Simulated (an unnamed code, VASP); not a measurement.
# Cross-check of SmS between VASP and the unnamed code, part 2 of 3

One calculation is typed for both programs; each brings its own data sets and cutoff. How far apart do they land?

VASP 6.6.1 and the unnamed code.

So far: The structure; the unnamed code: band structure, LDA.

In doubt: a part-filled 4f shell, where there is one, can sit in one of many states, so energies may not be the lowest and differences between runs may mislead; derivatives with an open 4f shell can jump between states, which bears on forces and vibrations.

### 3. VASP: band structure, LDA

Level of this step: LDA, spin-polarised from a ferromagnetic start (one magnetic atom a cell); plane waves and PAW (Sm, S) (VASP).

The same cell, functional (in two slightly different forms), mesh and smearing now go to VASP, with its own data sets and cutoff.

Lines of VASP's logs that name or quote its potential files are left out.

The input, INCAR:

```
SYSTEM = SmS
PREC = Accurate
ENCUT = 450
EDIFF = 1E-06
NELM = 150
ISMEAR = 0
SIGMA = 0.02
LREAL = .FALSE.
ALGO = Normal
GGA = CA
NBANDS = 24
ISPIN = 2
MAGMOM = 5 0
LMAXMIX = 6
AMIX = 0.2
BMIX = 1E-04
AMIX_MAG = 0.8
BMIX_MAG = 1E-04
LORBIT = 11
LWAVE = .FALSE.
LCHARG = .FALSE.
KPAR = 4
```

The input, POSCAR:

```
SmS
1.0
    0.0000000000      2.8310008525      2.8310008525
    2.8310008525      0.0000000000      2.8310008525
    2.8310008525      2.8310008525      0.0000000000
Sm S
1 1
Direct
    0.5000000000      0.5000000000      0.5000000000
    0.0000000000      0.0000000000      0.0000000000
```

The input, KPOINTS:

```
Automatic mesh
0
Gamma
4 4 4
0 0 0
```

The input, KPOINTS_OPT:

```
Line mode
16
Line-mode
Reciprocal
  0.00000000   0.00000000   0.00000000 GAMMA
  0.50000000   0.00000000   0.50000000 X

  0.50000000   0.00000000   0.50000000 X
  0.50000000   0.25000000   0.75000000 W

  0.50000000   0.25000000   0.75000000 W
  0.37500000   0.37500000   0.75000000 K

  0.37500000   0.37500000   0.75000000 K
  0.00000000   0.00000000   0.00000000 GAMMA

  0.00000000   0.00000000   0.00000000 GAMMA
  0.50000000   0.50000000   0.50000000 L

  0.50000000   0.50000000   0.50000000 L
  0.62500000   0.25000000   0.62500000 U

  0.62500000   0.25000000   0.62500000 U
  0.50000000   0.25000000   0.75000000 W

  0.50000000   0.25000000   0.75000000 W
  0.50000000   0.50000000   0.50000000 L

  0.50000000   0.50000000   0.50000000 L
  0.37500000   0.37500000   0.75000000 K

  0.62500000   0.25000000   0.62500000 U
  0.50000000   0.00000000   0.50000000 X
```

PAW data sets: Sm and S (PBE family, release 64).

Run with:

```console
$ mpirun -np 4 vasp_std
```

Numbers of over 12 decimals in the logs are rounded to 6 here.

Log:

```text
[banner, memory and clock lines left out]
running    4 mpi-ranks, on    1 nodes
 distrk:  each k-point on    1 cores,    4 groups
 distr:  one band on    1 cores,    1 groups

 POSCAR found type information on POSCAR SmS
 POSCAR found :  2 types and       2 ions
|                                                                             |
|               ----> ADVICE to this user running VASP <----                  |
|                                                                             |
|     You enforced a specific xc type in the INCAR file but a different       |
|     [... a line on the potential file left out ...]
|     I HOPE YOU KNOW WHAT YOU ARE DOING!                                     |
|                                                                             |

 LDA part: xc-table for (Slater(with rela. corr.)+CA(PZ))
 , standard interpolation
 POSCAR, INCAR and KPOINTS ok, starting setup
 FFT: planning ... GRIDC
 FFT: planning ... GRID_SOFT
 FFT: planning ... GRID
 WAVECAR not read
 entering main loop
       N       E                     dE             d eps       ncg     rms          rms(c)
DAV:   1     0.108783402966E+03    0.10878E+03   -0.72540E+03  1112   0.316E+03
DAV:   2    -0.283596274855E+01   -0.11162E+03   -0.10141E+03  1120   0.330E+02
DAV:   3    -0.156046176104E+02   -0.12769E+02   -0.12457E+02  1288   0.804E+01
DAV:   4    -0.172027360101E+02   -0.15981E+01   -0.15378E+01  1400   0.171E+01
DAV:   5    -0.172792388795E+02   -0.76503E-01   -0.76436E-01  1176   0.528E+00    0.331E+01
DAV:   6    -0.189268666223E+02   -0.16476E+01   -0.42084E+00  1200   0.290E+01    0.254E+01
DAV:   7    -0.187914180503E+02    0.13545E+00   -0.11799E+00  1000   0.183E+01    0.177E+01
DAV:   8    -0.187965517357E+02   -0.51337E-02   -0.19119E-01  1280   0.418E+00    0.124E+01
DAV:   9    -0.188408903105E+02   -0.44339E-01   -0.90367E-01   976   0.140E+01    0.602E+00
DAV:  10    -0.187691731818E+02    0.71717E-01   -0.44128E-01  1024   0.100E+01    0.114E+00
DAV:  11    -0.187678151944E+02    0.13580E-02   -0.23409E-02  1176   0.198E+00    0.982E-01
DAV:  12    -0.187665783399E+02    0.12369E-02   -0.15801E-02  1240   0.182E+00    0.321E-01
DAV:  13    -0.187667385798E+02   -0.16024E-03   -0.10526E-03  1240   0.300E-01    0.191E-01
DAV:  14    -0.187667636421E+02   -0.25062E-04   -0.15612E-04  1472   0.114E-01    0.137E-01
DAV:  15    -0.187668046450E+02   -0.41003E-04   -0.35557E-04  1104   0.260E-01    0.151E-01
DAV:  16    -0.187667703994E+02    0.34246E-04   -0.17706E-04  1096   0.183E-01    0.854E-02
DAV:  17    -0.187667536548E+02    0.16745E-04   -0.60791E-05  1088   0.108E-01    0.523E-02
DAV:  18    -0.187667544225E+02   -0.76775E-06   -0.34233E-05  1080   0.799E-02    0.145E-02
DAV:  19    -0.187667588748E+02   -0.44523E-05   -0.41520E-06   696   0.227E-02    0.150E-02
DAV:  20    -0.187667606386E+02   -0.17638E-05   -0.12815E-06   528   0.194E-02    0.171E-02
DAV:  21    -0.187667598890E+02    0.74952E-06   -0.29682E-06   648   0.281E-02
   1 F= -.18766760E+02 E0= -.18765344E+02  d E =-.283232E-02  mag=     5.8809
 Start KPOINTS_OPT (optional k-point list driver)
k-point batch [1-8\160]
       N       E                     dE             ncg
DAV:   1     0.126193319707E+03   -0.85584E+03     1112
DAV:   2    -0.826105097931E+03   -0.95230E+03     1112
DAV:   3    -0.928202964076E+03   -0.10210E+03     1288
DAV:   4    -0.936422517047E+03   -0.82196E+01     1384
DAV:   5    -0.936880133176E+03   -0.45762E+00     1192
DAV:   6    -0.936918166286E+03   -0.38033E-01     1240
DAV:   7    -0.936920001292E+03   -0.18350E-02     1200
DAV:   8    -0.936920089627E+03   -0.88335E-04     1216
DAV:   9    -0.936920094346E+03   -0.47190E-05     1000
DAV:  10    -0.936920094649E+03   -0.30300E-06      800
[...]
k-point batch [153-160\160]
       N       E                     dE             ncg
DAV:   1     0.322651487970E+02   -0.61978E+04     1088
DAV:   2    -0.837901757957E+03   -0.87017E+03     1120
DAV:   3    -0.945487205438E+03   -0.10759E+03     1280
DAV:   4    -0.954929893778E+03   -0.94427E+01     1352
DAV:   5    -0.955633517893E+03   -0.70362E+00     1160
DAV:   6    -0.955714620220E+03   -0.81102E-01     1256
DAV:   7    -0.955718248065E+03   -0.36278E-02     1200
DAV:   8    -0.955718572586E+03   -0.32452E-03     1272
DAV:   9    -0.955718595397E+03   -0.22810E-04     1008
DAV:  10    -0.955718597739E+03   -0.23416E-05      968
DAV:  11    -0.955718597840E+03   -0.10123E-06      760
```

From OUTCAR (step 3):

```text
ion  position               nearest neighbor table
   1  0.500  0.500  0.500-   2 2.83   2 2.83   2 2.83   2 2.83   2 2.83   2 2.83
   2  0.000  0.000  0.000-   1 2.83   1 2.83   1 2.83   1 2.83   1 2.83   1 2.83

  LATTYP: Found a face centered cubic cell.
 ALAT       =     5.6620017050

 Subroutine GETGRP returns: Found 48 space group operations
 (whereof 48 operations were pure point group operations)

The static configuration has the point symmetry O_h .

 Found      8 irreducible k-points:

   k-points           NKPTS =      8   k-points in BZ     NKDIM =      8   number of bands    NBANDS=     24

   dimension x,y,z NGX =    28 NGY =   28 NGZ =   28
   dimension x,y,z NGXF=    56 NGYF=   56 NGZF=   56

   ENCUT  =  450.0 eV  33.07 Ry    5.75 a.u.   6.92  6.92  6.92*2*pi/ulx,y,z

   NELECT =      22.0000    total number of electrons

 k-points in reciprocal lattice and weights: Automatic mesh
   0.00000000  0.00000000  0.00000000       0.016
   0.25000000  0.00000000  0.00000000       0.125
   0.50000000  0.00000000  0.00000000       0.062
   0.25000000  0.25000000  0.00000000       0.094
   0.50000000  0.25000000  0.00000000       0.375
  -0.25000000  0.25000000  0.00000000       0.188
   0.50000000  0.50000000  0.00000000       0.047
  -0.25000000  0.50000000  0.25000000       0.094

 average (electrostatic) potential at core
       1 -38.7570       2 -86.7735

 E-fermi :   5.0381

 spin component 1
 k-point     1 :       0.0000    0.0000    0.0000
  band No.  band energies     occupation
    ...
      5      -8.6967      1.00000
      6       2.2260      1.00000
      7       2.2260      1.00000
      8       2.2260      1.00000
      9       4.7028      1.00000
     10       5.0469      0.26793
     11       5.0469      0.26793
     12       5.0469      0.26781
     13       5.4919      0.00000
     14       5.4919      0.00000
    ...

 k-point     2 :       0.2500    0.0000    0.0000
  band No.  band energies     occupation
    ...
     10       4.8911      1.00000
     11       4.8911      1.00000
     12       4.9962      0.99846
     13       5.0176      0.92674
     14       5.0176      0.92672
     15       5.0503      0.19517
     16       6.7074      0.00000
     17       7.1378      0.00000
     18       7.1378      0.00000
     19       9.2388      0.00000
    ...

 k-point     3 :       0.5000    0.0000    0.0000
  band No.  band energies     occupation
    ...
     10       4.8243      1.00000
     11       4.8243      1.00000
     12       4.9277      1.00000
     13       4.9277      1.00000
     14       4.9558      1.00000
     15       5.0538      0.13288
     16       8.6426      0.00000
     17       8.7178      0.00000
     18       9.0508      0.00000
     19       9.0508      0.00000
    ...

 k-point     4 :       0.2500    0.2500    0.0000
  band No.  band energies     occupation
    ...
      9       4.3123      1.00000
     10       4.9123      1.00000
     11       4.9123      1.00000
     12       4.9326      1.00000
     13       4.9541      1.00000
     14       5.0863      0.00033
     15       5.2648      0.00000
     16       5.2648      0.00000
     17       7.5342      0.00000
     18       7.9354      0.00000
    ...

 k-point     5 :       0.5000    0.2500    0.0000
  band No.  band energies     occupation
    ...
     10       4.8382      1.00000
     11       4.8664      1.00000
     12       4.9101      1.00000
     13       4.9333      1.00000
     14       4.9475      1.00000
     15       5.0862      0.00033
     16       6.0390      0.00000
     17       9.2249      0.00000
     18       9.5857      0.00000
     19      10.0127      0.00000
    ...

 k-point     6 :      -0.2500    0.2500    0.0000
  band No.  band energies     occupation
    ...
     10       4.8142      1.00000
     11       4.8703      1.00000
     12       4.9221      1.00000
     13       4.9482      1.00000
     14       4.9619      1.00000
     15       5.0403      0.43925
     16       7.5591      0.00000
     17       7.8482      0.00000
     18       8.3570      0.00000
     19       8.9236      0.00000
    ...

  Total       -0.3981739     -0.3981739     -0.3981739     -0.0000000      0.0000000     -0.0000000
  in kB      -14.0583172    -14.0583172    -14.0583172     -0.0000000      0.0000000     -0.0000000
  external PRESSURE =     -14.0583172 kB  Pullay stress =       0.0000000 kB

  energy-cutoff  :      450.00
  volume of cell :       45.38
      direct lattice vectors                 reciprocal lattice vectors
     0.000000000  2.831000852  2.831000852    -0.176615984  0.176615984  0.176615984
     2.831000852  0.000000000  2.831000852     0.176615984 -0.176615984  0.176615984
     2.831000852  2.831000852  0.000000000     0.176615984  0.176615984 -0.176615984

 POSITION                                       TOTAL-FORCE (eV/Angst)
 -----------------------------------------------------------------------------------
      2.83100      2.83100      2.83100         0.000000      0.000000      0.000000
      0.00000      0.00000      0.00000         0.000000     -0.000000     -0.000000
 -----------------------------------------------------------------------------------
    total drift:                                0.000000      0.000000      0.000000

  FREE ENERGIE OF THE ION-ELECTRON SYSTEM (eV)
  ---------------------------------------------------
  free  energy   TOTEN  =       -18.7667598890 eV

  energy  without entropy=      -18.7639275727  energy(sigma->0) =      -18.76534373

 total charge
# of ion       s       p       d       f       tot
--------------------------------------------------
    1        2.016   5.631   0.453   5.519  13.619
    2        1.312   2.430   0.000   0.000   3.741
--------------------------------------------------
tot          3.328   8.061   0.453   5.519  17.361

 magnetization (x)
# of ion       s       p       d       f       tot
--------------------------------------------------
    1       -0.010  -0.066   0.112   5.461   5.496
    2       -0.007  -0.065   0.000   0.000  -0.072
--------------------------------------------------
tot         -0.018  -0.131   0.112   5.461   5.424

[... 6 further parts left out ...]
```

The cell holds one magnetic atom, so no antiferromagnetic order fits into it. Without U or exact exchange, f electrons of an open shell come out too delocalised. The PAW data sets were made with PBE, a small mismatch for LDA.

### 4. Side by side

Known differences besides the potentials themselves: the two LDA forms differ slightly; the cutoff is 420 eV in the unnamed code and 450 eV in VASP; the unnamed code makes its cores anew for this functional, VASP keeps those of its PBE data sets; VASP's log shows a relativistic correction to its local exchange, the unnamed code's none; site moments are counted in spheres of each program's own size. Total energies have different zeros and are not compared.

The two programs side by side:

| quantity | unnamed code | VASP | difference |
| --- | --- | --- | --- |
| pressure (GPa) | -1.11 | -1.41 | +0.30 |
| total moment (μB) | 5.91 | 5.88 | +0.03 |
| moment on Sm1 (μB) | 5.58 | 5.50 | +0.08 |
| moment on S2 (μB) | -0.05 | -0.07 | +0.02 |

### 5. VASP: band structure, PBEsol

A single point gives forces, pressure and levels at one fixed geometry, so differences don't come from the geometry; what else differs is listed under the comparison.

Changes to INCAR since step 3:

```diff
@@ -9,3 +9,3 @@
 ALGO = Normal
-GGA = CA
+GGA = PS
 NBANDS = 24
```

POSCAR is that of step 3.

KPOINTS is that of step 3.

KPOINTS_OPT is that of step 3.

Run with:

```console
$ mpirun -np 4 vasp_std
```

Log:

```text
[banner, memory and clock lines left out]
running    4 mpi-ranks, on    1 nodes
[...]
[... a notice as in an earlier step ...]

 LDA part: xc-table for (Slater+PW92), standard interpolation
 POSCAR, INCAR and KPOINTS ok, starting setup
[...]
entering main loop
       N       E                     dE             d eps       ncg     rms          rms(c)
DAV:   1     0.109949886227E+03    0.10995E+03   -0.72589E+03  1112   0.316E+03
DAV:   2    -0.223061546516E+01   -0.11218E+03   -0.10201E+03  1112   0.333E+02
DAV:   3    -0.149990737391E+02   -0.12768E+02   -0.12525E+02  1280   0.806E+01
DAV:   4    -0.166648543261E+02   -0.16658E+01   -0.16051E+01  1376   0.170E+01
[...]
DAV:  18    -0.184742546689E+02   -0.37259E-05   -0.23069E-05   968   0.710E-02    0.185E-02
DAV:  19    -0.184742559423E+02   -0.12734E-05   -0.50479E-06   576   0.315E-02    0.104E-02
DAV:  20    -0.184742562675E+02   -0.32514E-06   -0.83826E-07   584   0.121E-02
   1 F= -.18474256E+02 E0= -.18473111E+02  d E =-.229032E-02  mag=     5.9063
 Start KPOINTS_OPT (optional k-point list driver)
k-point batch [1-8\160]
       N       E                     dE             ncg
DAV:   1     0.156184865960E+03   -0.82585E+03     1112
DAV:   2    -0.804032845500E+03   -0.96022E+03     1096
DAV:   3    -0.907328227365E+03   -0.10330E+03     1352
DAV:   4    -0.914648092073E+03   -0.73199E+01     1384
[...]
DAV:   8    -0.915085423535E+03   -0.12572E-03     1216
DAV:   9    -0.915085428926E+03   -0.53913E-05     1008
DAV:  10    -0.915085429458E+03   -0.53147E-06      832
[...]
k-point batch [153-160\160]
       N       E                     dE             ncg
DAV:   1     0.625214052012E+02   -0.61675E+04     1088
DAV:   2    -0.814561196531E+03   -0.87708E+03     1128
DAV:   3    -0.922197808390E+03   -0.10764E+03     1296
DAV:   4    -0.931704424311E+03   -0.95066E+01     1440
[...]
DAV:   9    -0.932370564474E+03   -0.23332E-04      992
DAV:  10    -0.932370567096E+03   -0.26219E-05      976
DAV:  11    -0.932370567209E+03   -0.11350E-06      768
```

OUTCAR, selected parts (step 5):

```text
  Total        0.2005831      0.2005831      0.2005831     -0.0000000     -0.0000000      0.0000000
  in kB        7.0819843      7.0819843      7.0819843     -0.0000000     -0.0000000      0.0000000
  external PRESSURE =       7.0819843 kB  Pullay stress =       0.0000000 kB

 POSITION                                       TOTAL-FORCE (eV/Angst)
 -----------------------------------------------------------------------------------
      2.83100      2.83100      2.83100        -0.000000     -0.000000     -0.000000
      0.00000      0.00000      0.00000         0.000000      0.000000      0.000000
 -----------------------------------------------------------------------------------
    total drift:                                0.000000      0.000000      0.000000

  FREE ENERGIE OF THE ION-ELECTRON SYSTEM (eV)
  ---------------------------------------------------
  free  energy   TOTEN  =       -18.4742562675 eV

  energy  without entropy=      -18.4719659435  energy(sigma->0) =      -18.47311111

 magnetization (x)
# of ion       s       p       d       f       tot
--------------------------------------------------
    1       -0.015  -0.082   0.124   5.460   5.487
    2       -0.009  -0.083   0.000   0.000  -0.092
--------------------------------------------------
tot         -0.024  -0.165   0.124   5.460   5.395

[... 2 parts as in an earlier step ...]

[... 1 further part left out ...]
[key lines of the parts left out:]
E-fermi :   5.1882
```

LASPH is off, so gradient terms of the non-spherical density inside the spheres are left out; for open d or f shells this can shift gaps and moments.

### 6. The unnamed code: band structure, PBEsol

The same cell, functional, mesh and smearing now go to the unnamed code, which takes its cutoff from its data sets.

The input, input.yaml:

```yaml
crystal:
  lattice:
    - [0.0, 2.8310008525, 2.8310008525]
    - [2.8310008525, 0.0, 2.8310008525]
    - [2.8310008525, 2.8310008525, 0.0]
  atoms:
    - { symbol: Sm, position: [0.5, 0.5, 0.5], spin: 5.0 }
    - { symbol: S, position: [0.0, 0.0, 0.0] }
hamiltonian:
  xc: pbesol
  pseudopotentials: { kind: paw }
magnetization:
  spin_polarized: true
kpoints:
  mp_grid: { grid: [4, 4, 4] }
  band_path:
    path:
      - [0.0, 0.0, 0.0]
      - [0.16667, 0.0, 0.16667]
      - [0.33333, 0.0, 0.33333]
      - [0.5, 0.0, 0.5]
      - [0.5, 0.08333, 0.58333]
      - [0.5, 0.18333, 0.68333]
      - [0.5, 0.25, 0.75]
      - [0.45, 0.3, 0.75]
      - [0.40833, 0.34167, 0.75]
      - [0.35, 0.35, 0.7]
      - [0.225, 0.225, 0.45]
      - [0.075, 0.075, 0.15]
      - [0.03333, 0.03333, 0.03333]
      - [0.23333, 0.23333, 0.23333]
      - [0.4, 0.4, 0.4]
      - [0.51667, 0.46667, 0.51667]
      - [0.55833, 0.38333, 0.55833]
      - [0.60833, 0.28333, 0.60833]
      - [0.60833, 0.25, 0.64167]
      - [0.55833, 0.25, 0.69167]
      - [0.51667, 0.25, 0.73333]
      - [0.5, 0.3, 0.7]
      - [0.5, 0.38333, 0.61667]
      - [0.5, 0.48333, 0.51667]
      - [0.475, 0.475, 0.55]
      - [0.425, 0.425, 0.65]
      - [0.38333, 0.38333, 0.73333]
      - [0.59167, 0.18333, 0.59167]
      - [0.55, 0.1, 0.55]
      - [0.5, 0.0, 0.5]
    npoints: 1
scf:
  occupations: { method: gaussian, width: 0.02 }
  n_extra_bands: 11
output:
  forces: true
  stress: true
  eigenvalues: true
  write_density: true
  write_potential: true
  elf: true
  volumetric_format: npy
```

Run with:

```console
$ dft run input.yaml --threads 2 --pin off --max-ram 4608MiB --backend cpu --events-out ev --progress --plain --runs-dir out
```

Log:

```text
[...]
Crystal: 2 atoms, lattice volume = 45.378 Å³
Basis set: ecut = 420 eV, 893 PW (Γ), exchange–correlation on 54×54×54 points (8 copies of the dense FFT grid, shifted against one another)
Bands: 22, of which v1, the nominal top of the filled ones, is band 11 counted from 1 (10 counted from 0)
Symmetry: 48 space group operations
[...]
k-point 1 ↑: bands = [... 7 lower, 8.5128, 11.8130, 11.8130, 11.8278, 11.9539, 12.1710, 12.1710, 12.1945, ... 7 higher]
  k-point 2 ↑: bands = [... 7 lower, 7.9094, 11.7552, 11.7552, 11.8771, 11.9574, 12.0740, 12.0740, 12.1872, ... 7 higher]
  k-point 7 ↓: bands = [... 7 lower, 8.7124, 14.1172, 14.1172, 15.4629, 15.7574, 15.7728, 15.7728, 15.9207, ... 7 higher]
[key lines of the parts left out:]
SCF converged after 16 iterations
Magnetization: 5.9062 μB (13.9531 up, 8.0469 down)
Free energy (F): -9034.106315 eV
Fermi energy:    12.180633 eV
P = ⅓ Tr σ = 1.4225 GPa (14.225 kbar)
```

Run time: 5 s. Hardware: 2 threads of Arm Neoverse N1, shared host; peak memory 0.29 GiB; 8.7 s of CPU time.

### 7. Side by side

What differs besides the data sets and the points named for the pairs above, as far as they apply: VASP leaves aspherical gradient terms in its spheres out (LASPH is not set), the unnamed code keeps them. Total energies have different zeros and are not compared.

Both answers:

| quantity | unnamed code | VASP | difference |
| --- | --- | --- | --- |
| pressure (GPa) | 1.42 | 0.71 | +0.71 |
| total moment (μB) | 5.91 | 5.91 | 0.00 |
| moment on Sm1 (μB) | 5.57 | 5.49 | +0.09 |
| moment on S2 (μB) | -0.06 | -0.09 | +0.04 |

[end of part 2 of 3]

[Lines on the potential files, build, host, timing and source positions are cut from VASP's logs without a mark.]

[Logs are printed without paths, hosts, clocks, repeated set-up lines and the standing remarks that a program may print on its own settings, such as how far it seeks lower states.]

[Hosts, paths, dates, database ids (printed as entryN), source tags and the programs' standing remarks are cut or masked in the printed files.]
